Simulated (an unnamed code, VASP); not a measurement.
# Cross-check of Cr (Chromium) between VASP and the unnamed code, part 2 of 2

Wanted: the spread between two codes on one cell, functional and k mesh.

VASP 6.6.1 and the unnamed code.

So far: The starting structure; VASP: single point, PBE.

## (3) the unnamed code: single point, PBE

Level of this step: the unnamed code beside VASP: Kohn-Sham DFT, plane waves, PBE (unnamed code).

The unnamed code runs on its default PAW (the set named soft_2) files.

The same cell, functional, mesh and smearing now go to the unnamed code, which takes its cutoff from its data sets.

Input file input.yaml:

```yaml
crystal:
  lattice:
    - [-4.32585, -4.32585, 1.44195]
    - [-4.32585, 4.32585, -1.44195]
    - [4.32585, -1.44195, -4.32585]
  atoms:
    - { symbol: Cr, position: [0.9333333333, 0.5333333333, 0.8], spin: 3.0 }
    - { symbol: Cr, position: [0.8666666667, 0.0666666667, 0.6], spin: 3.0 }
    - { symbol: Cr, position: [0.6, 0.2, 0.8], spin: 3.0 }
    - { symbol: Cr, position: [0.8, 0.6, 0.4], spin: 3.0 }
    - { symbol: Cr, position: [0.5333333333, 0.7333333333, 0.6], spin: 3.0 }
    - { symbol: Cr, position: [0.2666666667, 0.8666666667, 0.8], spin: 3.0 }
    - { symbol: Cr, position: [0.7333333333, 0.1333333333, 0.2], spin: 3.0 }
    - { symbol: Cr, position: [0.4666666667, 0.2666666667, 0.4], spin: 3.0 }
    - { symbol: Cr, position: [0.2, 0.4, 0.6], spin: 3.0 }
    - { symbol: Cr, position: [0.6666666667, 0.6666666667, 0.0], spin: 3.0 }
    - { symbol: Cr, position: [0.4, 0.8, 0.2], spin: 3.0 }
    - { symbol: Cr, position: [0.1333333333, 0.9333333333, 0.4], spin: 3.0 }
    - { symbol: Cr, position: [0.3333333333, 0.3333333333, 0.0], spin: 3.0 }
    - { symbol: Cr, position: [0.0666666667, 0.4666666667, 0.2], spin: 3.0 }
    - { symbol: Cr, position: [0.0, 0.0, 0.0], spin: 3.0 }
hamiltonian:
  xc: pbe
  pseudopotentials: { kind: paw }
magnetization:
  spin_polarized: true
kpoints:
  mp_grid: { grid: [3, 3, 4] }
scf:
  occupations: { method: gaussian, width: 0.05 }
  n_extra_bands: 31
output:
  forces: true
  stress: true
  eigenvalues: true
```

Started as:

```sh
$ dft run input.yaml --threads 4 --pin off --max-ram 9216MiB --backend cpu --events-out ev --progress --plain --runs-dir out
```

Numbers of over 12 decimals in the logs are rounded to 6 here.

Output:

```text
Warning: crystal.symmetry: narrowed to the stabiliser of the k-point mesh — unitary ops 120 → 30; excluded 90 operations that carry a point of the 3×3×4 mesh (shift [0, 0, 0]) off the mesh (the run samples exactly the mesh kpoints.mp_grid names, as under crystal.symmetry.detect: false, and its converged state has the mesh's symmetry, not the crystal's; ε∞, the Born charges and the force constants of a linear response (`dielectric:` by the response, `phonons.method: dfpt`) are averaged over those of the crystal's operations that the state keeps within a tolerance, where `mesh_tensors`, `unaveraged_element` or `gamma_mean_max_change_ev_ang2` stands beside them; [rest of the remark cut]
Warning: the band count 136 (scf.n_extra_bands) hosts the net moment |M| = 45.0000 μB (N_el = 210) but caps the reachable moment at 2·n_bands − N_el = 62.0000 μB, below the 153 bands that the automatic rule leaves for it — a moment growing past the seed, or the majority channel's smearing tail, pins there with fewer empty majority states than that count leaves; raise or omit scf.n_extra_bands unless the cap is intended
scf.n_extra_bands = 31 over 105 filled bands (N_el = 210.0): the run solves 136 bands
Engine: dft, aarch64-unknown-linux-gnu
Pseudopotentials: kind: paw
Pseudopotential: Cr, paw, valence charge 14, recommended cutoff 420 eV (normal), Cr.paw
Functional definition: PBE
  parameter kappa = 0.804
  parameter beta = 0.066725
  exchange = pbe_x(kappa = kappa, mu = beta*pi^2/3)
  correlation = pbe_c(beta = beta)
Crystal: 15 atoms, lattice volume = 179.888 Å³
Basis set: ecut = 420 eV, 3527 PW (Γ), exchange–correlation on 90×90×90 points (8 copies of the dense FFT grid, shifted against one another)
Bands: 136, of which v1, the nominal top of the filled ones, is band 105 counted from 1 (104 counted from 0)
Symmetry: 30 space group operations
k-points: 19 of 36
Non-local potential: Cr, projectors of the file, l = 0: 3, l = 1: 2, l = 2: 3, l = 3: 1
PAW form: soft (Blöchl's): semilocal exchange-correlation on the pseudo side does not see the compensation charge
PAW one-centre angular grid: Cr, 590 points (default); XC on 64 Gauss nodes
Initial density: superposition of atomic densities (chi_scale 0.1, normalization cell)
Starting moments: Σ|m| = 45 μB on 15 of 15 sites
Initial wavefunctions: pseudopotential atomic-orbital guess
Functional: x = pbe(κ = 0.804, μ = 0.219515), c = pbe(β = 0.066725)
SCF iter   1: F=—  HF=-50711.595198 eV  |F-HF|=—  |Δ(HF+E_count)|=         —  Δρ=3.31e-1 (↑3.31e-1 ↓1.42e-1)  dr2=8.63e1  dr2_m=8.29e1  M=2.174 μB ∫|m|=2.647 μB  β_m=0.30  ethr=3.10e-3  ⟨swp⟩=3.4  Hψ=14671  notcnv=0
Mixer restart at iter 1: flushing history
preconditioner: auto → Kerker (q_TF=auto, 2.800 Å⁻¹)  [metal: Δε(μ)=0.009 eV  Ē_g=4.624 eV  σ=0.050 eV  W_gap=0.10  n_scr=62 (ndim 8)  ℏωp=26.3 eV  f_vac=0.000  D(μ)=8.41/eV (n_scr^D=64)]
spin=Collinear: Kerker preconditioning applied to the charge; magnetization (m = ρ↑ − ρ↓) channel mixes plain (no charge-response kernel on spin).
SCF iter   2: F=—  HF=-50680.321479 eV  |F-HF|=—  |Δ(HF+E_count)|=    3.13e1  Δρ=2.12e-1 (↑2.12e-1 ↓1.16e-1)  dr2=2.64e1  dr2_m=4.13e1  M=1.912 μB ∫|m|=2.411 μB  β_m=0.57  ethr=3.10e-3  ⟨swp⟩=2.0  Hψ=10918  notcnv=0  defer=183
SCF iter   3: F=—  HF=-50665.773498 eV  |F-HF|=—  |Δ(HF+E_count)|=    1.45e1  Δρ=3.30e-2 (↑3.30e-2 ↓2.86e-2)  dr2=4.22e-1  dr2_m=1.42e0  M=0.636 μB ∫|m|=1.032 μB  β_m=0.66  ethr=3.10e-3  ⟨swp⟩=2.6  Hψ=10618  notcnv=0  defer=185
SCF iter   4: F=—  HF=-50665.811952 eV  |F-HF|=—  |Δ(HF+E_count)|=   3.85e-2  Δρ=6.42e-3 (↑2.03e-3 ↓6.42e-3)  dr2=5.17e-2  dr2_m=1.26e-2  M=0.037 μB ∫|m|=0.292 μB  β_m=0.83  ethr=2.01e-4  ⟨swp⟩=2.0  Hψ=8979  notcnv=0  defer=185
SCF iter   5: F=—  HF=-50665.853337 eV  |F-HF|=—  |Δ(HF+E_count)|=   4.14e-2  Δρ=8.28e-4 (↑7.97e-4 ↓8.28e-4)  dr2=8.81e-4  dr2_m=6.54e-4  M=-0.058 μB ∫|m|=0.058 μB  β_m=0.85  ethr=2.46e-5  ⟨swp⟩=2.0  Hψ=7600  notcnv=0  defer=185
SCF iter   6: F=—  HF=-50665.856789 eV  |F-HF|=—  |Δ(HF+E_count)|=   3.45e-3  Δρ=3.65e-4 (↑3.65e-4 ↓1.79e-4)  dr2=2.92e-4  dr2_m=3.13e-5  M=-0.011 μB ∫|m|=0.022 μB  β_m=0.92  ethr=4.20e-7  ⟨swp⟩=2.0  Hψ=10144  notcnv=0  defer=185
SCF iter   7: F=—  HF=-50665.856984 eV  |F-HF|=—  |Δ(HF+E_count)|=   1.95e-4  Δρ=9.29e-5 (↑9.29e-5 ↓6.85e-5)  dr2=2.62e-6  dr2_m=9.96e-6  M=-0.004 μB ∫|m|=0.011 μB  β_m=0.96  ethr=1.39e-7  ⟨swp⟩=2.6  Hψ=8139  notcnv=0  defer=185
SCF iter   8: F=—  HF=-50665.856953 eV  |F-HF|=—  |Δ(HF+E_count)|=   3.07e-5  Δρ=9.78e-6 (↑9.78e-6 ↓8.73e-6)  dr2=1.13e-7  dr2_m=1.02e-7  M=-0.001 μB ∫|m|=0.001 μB  β_m=0.98  ethr=1.25e-9  ⟨swp⟩=2.4  Hψ=8712  notcnv=0  defer=185
SCF iter   9: F=—  HF=-50665.856953 eV  |F-HF|=—  |Δ(HF+E_count)|=   1.84e-7  Δρ=2.14e-6 (↑1.74e-6 ↓2.14e-6)  dr2=7.49e-9  dr2_m=4.04e-9  M=-0.000 μB ∫|m|=0.000 μB  β_m=0.99  ethr=5.37e-11  ⟨swp⟩=2.0  Hψ=6858  notcnv=0  defer=185
SCF iter  10: F=—  HF=-50665.856953 eV  |F-HF|=—  |Δ(HF+E_count)|=   1.10e-8  Δρ=3.13e-7 (↑2.37e-7 ↓3.13e-7)  dr2=1.05e-10  dr2_m=8.48e-11  M=-0.000 μB ∫|m|=0.000 μB  β_m=1.00  ethr=3.57e-12  ⟨swp⟩=2.5  Hψ=8964  notcnv=0  defer=185
SCF iter  11: F=-50665.856953 eV  HF=-50665.856953 eV  |F-HF|=2.18e-11  |Δ(HF+E_count)|=  1.75e-10  Δρ=6.98e-8 (↑6.98e-8 ↓6.16e-8)  dr2=1.23e-12  dr2_m=6.42e-12  M=-0.000 μB ∫|m|=0.000 μB  ethr=1.00e-12  ⟨swp⟩=5.5  Hψ=14831  notcnv=0
SCF 1 converged in 11 iterations: F = -50665.856953 eV  dr2 = 1.23e-12
  greatest PAW one-centre occupation: 1.000 electrons in one spin orbital (limit 2), on the Cr atom at site 14 (counted from 0), in its partial waves of l = 0
WARN: the starting moments were not kept: the SCF closed with an absolute magnetisation of 1.8e-5 μB, where they sum to 45 μB in size (15 sites). That is at most 0.1 of that sum. Measured as dr2_m measures the in/out step, that magnetisation stands 1.7e-11 eV from none, at or under the dr2_threshold of 1.0e-7 eV: it is no larger than a step whose dr2_m would equal this threshold. The system may hold no moment; this S [...]
SCF converged after 11 iterations
Magnetization: -0.0000 μB (105.0000 up, 105.0000 down)
Absolute magnetization: 0.0000 μB (∫|ρ↑−ρ↓|, with the PAW one-centre terms)
Spin contamination: 0.0000 ħ² per cell (⟨S²⟩ above its minimum at these occupations)
Per-site moments (μB) at R_I (Å): [(-9.888768437430388e-7, 1.030231), (-9.888768435639665e-7, 1.030231), (-9.888768435020196e-7, 1.030231), (-9.88876843586563e-7, 1.030231), (-9.888768435126677e-7, 1.030231), (-9.888768436758117e-7, 1.030231), (-9.88876843584044e-7, 1.030231), (-9.888768435529583e-7, 1.030231), (-9.888768435635568e-7, 1.030231), (-9.88876843745716e-7, 1.030231), (-9.88876843540098e-7, 1.030231), (-9.888768436038453e-7, 1.030231), (-9.88876843563432e-7, 1.030231), (-9.888768436204785e-7, 1.030231), (-9.888768436622526e-7, 1.030231)]
Free energy (F): -50665.856953 eV
Harris-Foulkes:  -50665.856953 eV  (|F-HF|=2.18e-11)
Internal energy: -50665.832977 eV  (E = F + TS)
E sigma→0 (E₀):  -50665.844965 eV
Entropy (-TS):   -0.023976 eV (-1.598 meV/atom)
Fermi energy:    18.661461 eV
--- Per-component energies (eV) ---
  E_band       = -2334.908435
  E_kinetic    = 5135.051735
  E_local      = -18105.812968  (includes V_loc(G=0)·N_el)
  E_nonlocal   = 1170.962721
  E_hartree    = 7860.155161
  E_xc         = -2098.435564
  E_vxc        = -2677.080071  (∫ρ·V_xc dr)
  E_paw        = -17916.224475  (= ΣΔE_a)
  E_vpaw       = -3578.345946  (= ΣTr[D̂ρ^β])
  E_aug_tail   = 0.005864  (compensation charges beyond the density's cutoff)
  E_ewald      = -26711.535450
  E_smearing   = -0.023976  (= −TS)
  E_closure    = 0.000000  (closes the sum)
  Σ components = -50665.856953   (vs F -50665.856953, Δ=0.00e0)
--- Forces (eV/Å), atoms counted from 1 ---
  atom   1  Cr    -0.00000000     0.00000000    -0.00000000
  atom   2  Cr     0.00000000     0.00000000     0.00000000
  atom   3  Cr    -0.00000000     0.00000000     0.00000000
  atom   4  Cr     0.00000000     0.00000000     0.00000000
  atom   5  Cr    -0.00000000     0.00000000     0.00000000
  atom   6  Cr     0.00000000    -0.00000000     0.00000000
  atom   7  Cr    -0.00000000     0.00000000     0.00000000
  atom   8  Cr    -0.00000000     0.00000000    -0.00000000
  atom   9  Cr     0.00000000    -0.00000000    -0.00000000
  atom  10  Cr     0.00000000    -0.00000000    -0.00000000
  atom  11  Cr     0.00000000     0.00000000    -0.00000000
  atom  12  Cr     0.00000000     0.00000000    -0.00000000
  atom  13  Cr     0.00000000    -0.00000000     0.00000000
  atom  14  Cr    -0.00000000    -0.00000000    -0.00000000
  atom  15  Cr    -0.00000000     0.00000000     0.00000000
  max |Σ_I F_I| component: 8.85e-27 eV/Å
--- Stress (GPa, compression-positive) ---
       -8.880951      -0.302030      -0.072061
       -0.302030      -9.282817       0.250588
       -0.072061       0.250588      -8.817233
  P = ⅓ Tr σ = -8.9937 GPa (-89.937 kbar)
--- Band table (eV; the first three rows and the last of 38) ---
  k-point 0 ↑: bands = [... 101 lower, 17.7426, 17.7455, 17.7461, 18.8697, 18.8697, 18.8709, 18.8709, 19.1086, ... 27 higher]
  k-point 1 ↑: bands = [... 101 lower, 18.0056, 18.1422, 18.1614, 18.1618, 18.7049, 18.8619, 18.9756, 18.9843, ... 27 higher]
  k-point 2 ↑: bands = [... 101 lower, 17.5937, 18.7322, 18.7322, 18.7776, 18.7776, 18.8766, 18.8766, 19.1787, ... 27 higher]
  k-point 18 ↓: bands = [... 101 lower, 17.7419, 18.0378, 18.0673, 18.0869, 18.6390, 19.0064, 19.0353, 19.0659, ... 27 higher]
```

The job ended after 35 s (4 threads of Arm Neoverse V1, shared host; peak memory 1.3 GiB).

The run ends at a pressure of -8.99 GPa.

## (4) Side by side

Known differences besides the PAW data sets themselves: the data sets hold 210 valence electrons in the unnamed code (default PAW (the set named soft_2) files) and 180 in VASP; the cutoff is 420 eV in the unnamed code and 400 eV in VASP. Total energies have different zeros and are not compared.

Compared:

| quantity | unnamed code | VASP | difference |
| --- | --- | --- | --- |
| pressure (GPa) | -8.99 | -10.98 | +1.99 |

The unnamed code's pressure holds a Pulay correction of 0.08 GPa; VASP's holds none.

## (5) What moves the difference

The difference is large enough to ask for its cause, so further runs change the set-up of one program at a time, as the table lists.

| run | difference in pressure (GPa) |
| --- | --- |
| as above | 2.0 |
| unnamed code's larger PAW set (cutoff 1070 eV) | 1.9 |

The further unnamed-code run took 96 s on 4 threads of Arm Neoverse V1, shared host.

## (6) Outcome

```yaml
difference_in_pressure_single_point_pbe: 2.0 GPa
```

**Reading.** The difference in pressure is 2.0 GPa (single point, PBE), beyond the 1 GPa picked in this series as the mark of a large difference. For single point, PBE: no further run halves the difference in pressure; only the unnamed code's side was varied. 1 further run on this material is not shown. Differences of this kind measure data sets and numerical settings, not the functional's error against experiment.

[Lines on the potential files, build, host, timing and source positions are cut from VASP's logs without a mark.]

[Logs are printed without paths, hosts, clocks, repeated set-up lines and the standing remarks that a program may print on its own settings, such as how far it seeks lower states.]

[Hosts, paths, dates, database ids (printed as entryN), source tags and the programs' standing remarks are cut or masked in the printed files.]
